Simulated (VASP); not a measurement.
YbBi2IO4, 8 atoms in the cell. It takes space group P4/mmm (No. 123, tetragonal). The conventional cell has a = 3.875 Å, b = 3.875 Å, c = 9.548 Å, α = 90.00°, β = 90.00°, γ = 90.00°. Bi (site symmetry 4mm) is surrounded by 4 O at 2.25 Å. Yb (site symmetry 4/mmm) has 8 O at 2.34 Å as nearest neighbours. Around I (site symmetry 4/mmm) lie 8 Bi at 3.59 Å and 4 I at 3.88 Å and 8 O at 3.96 Å. O (site symmetry 2mm) has 2 Bi at 2.25 Å and 2 Yb at 2.34 Å as nearest neighbours. 

| Item | Value |
| --- | --- |
| Program | VASP 6.6.1 |
| Task | single point |
| Functional | PBE |
| Potentials or basis | VASP PAW PBE potentials, release 64 (Bi_d, Yb, I, O) |
| Cutoff | 520 eV |
| k mesh | 7 × 7 × 3 |
| Occupations | fermi-dirac, width 0.05 eV |
| Spin | collinear spin, ferromagnetic start |
| Starting moments | [0.0, 0.0, 1.0, 0.0, 0.0, 0.0, 0.0, 0.0] μB |
| Further INCAR settings | ALGO = Normal; EDIFF = 1e-07; NBANDS = 56 |

Potentials or basis: VASP PAW PBE potentials, release 64 (Bi_d, Yb, I, O).

Launch:

```bash
$ cat potpaw_PBE.64/Bi_d/POTCAR potpaw_PBE.64/Yb/POTCAR potpaw_PBE.64/I/POTCAR potpaw_PBE.64/O/POTCAR > POTCAR
$ mpirun -np 1 vasp_std > vasp.out
```

Hardware: 1 thread of AMD EPYC 9R45 96-Core Processor (Zen 5) (shared host).

Question: How long does it take, and how much memory?

Answer: Wall time 14 min on 1 thread of AMD EPYC 9R45 96-Core Processor (Zen 5), on a shared host, peak memory 0.43 GiB. Counts: scf iterations 54, k points 20.
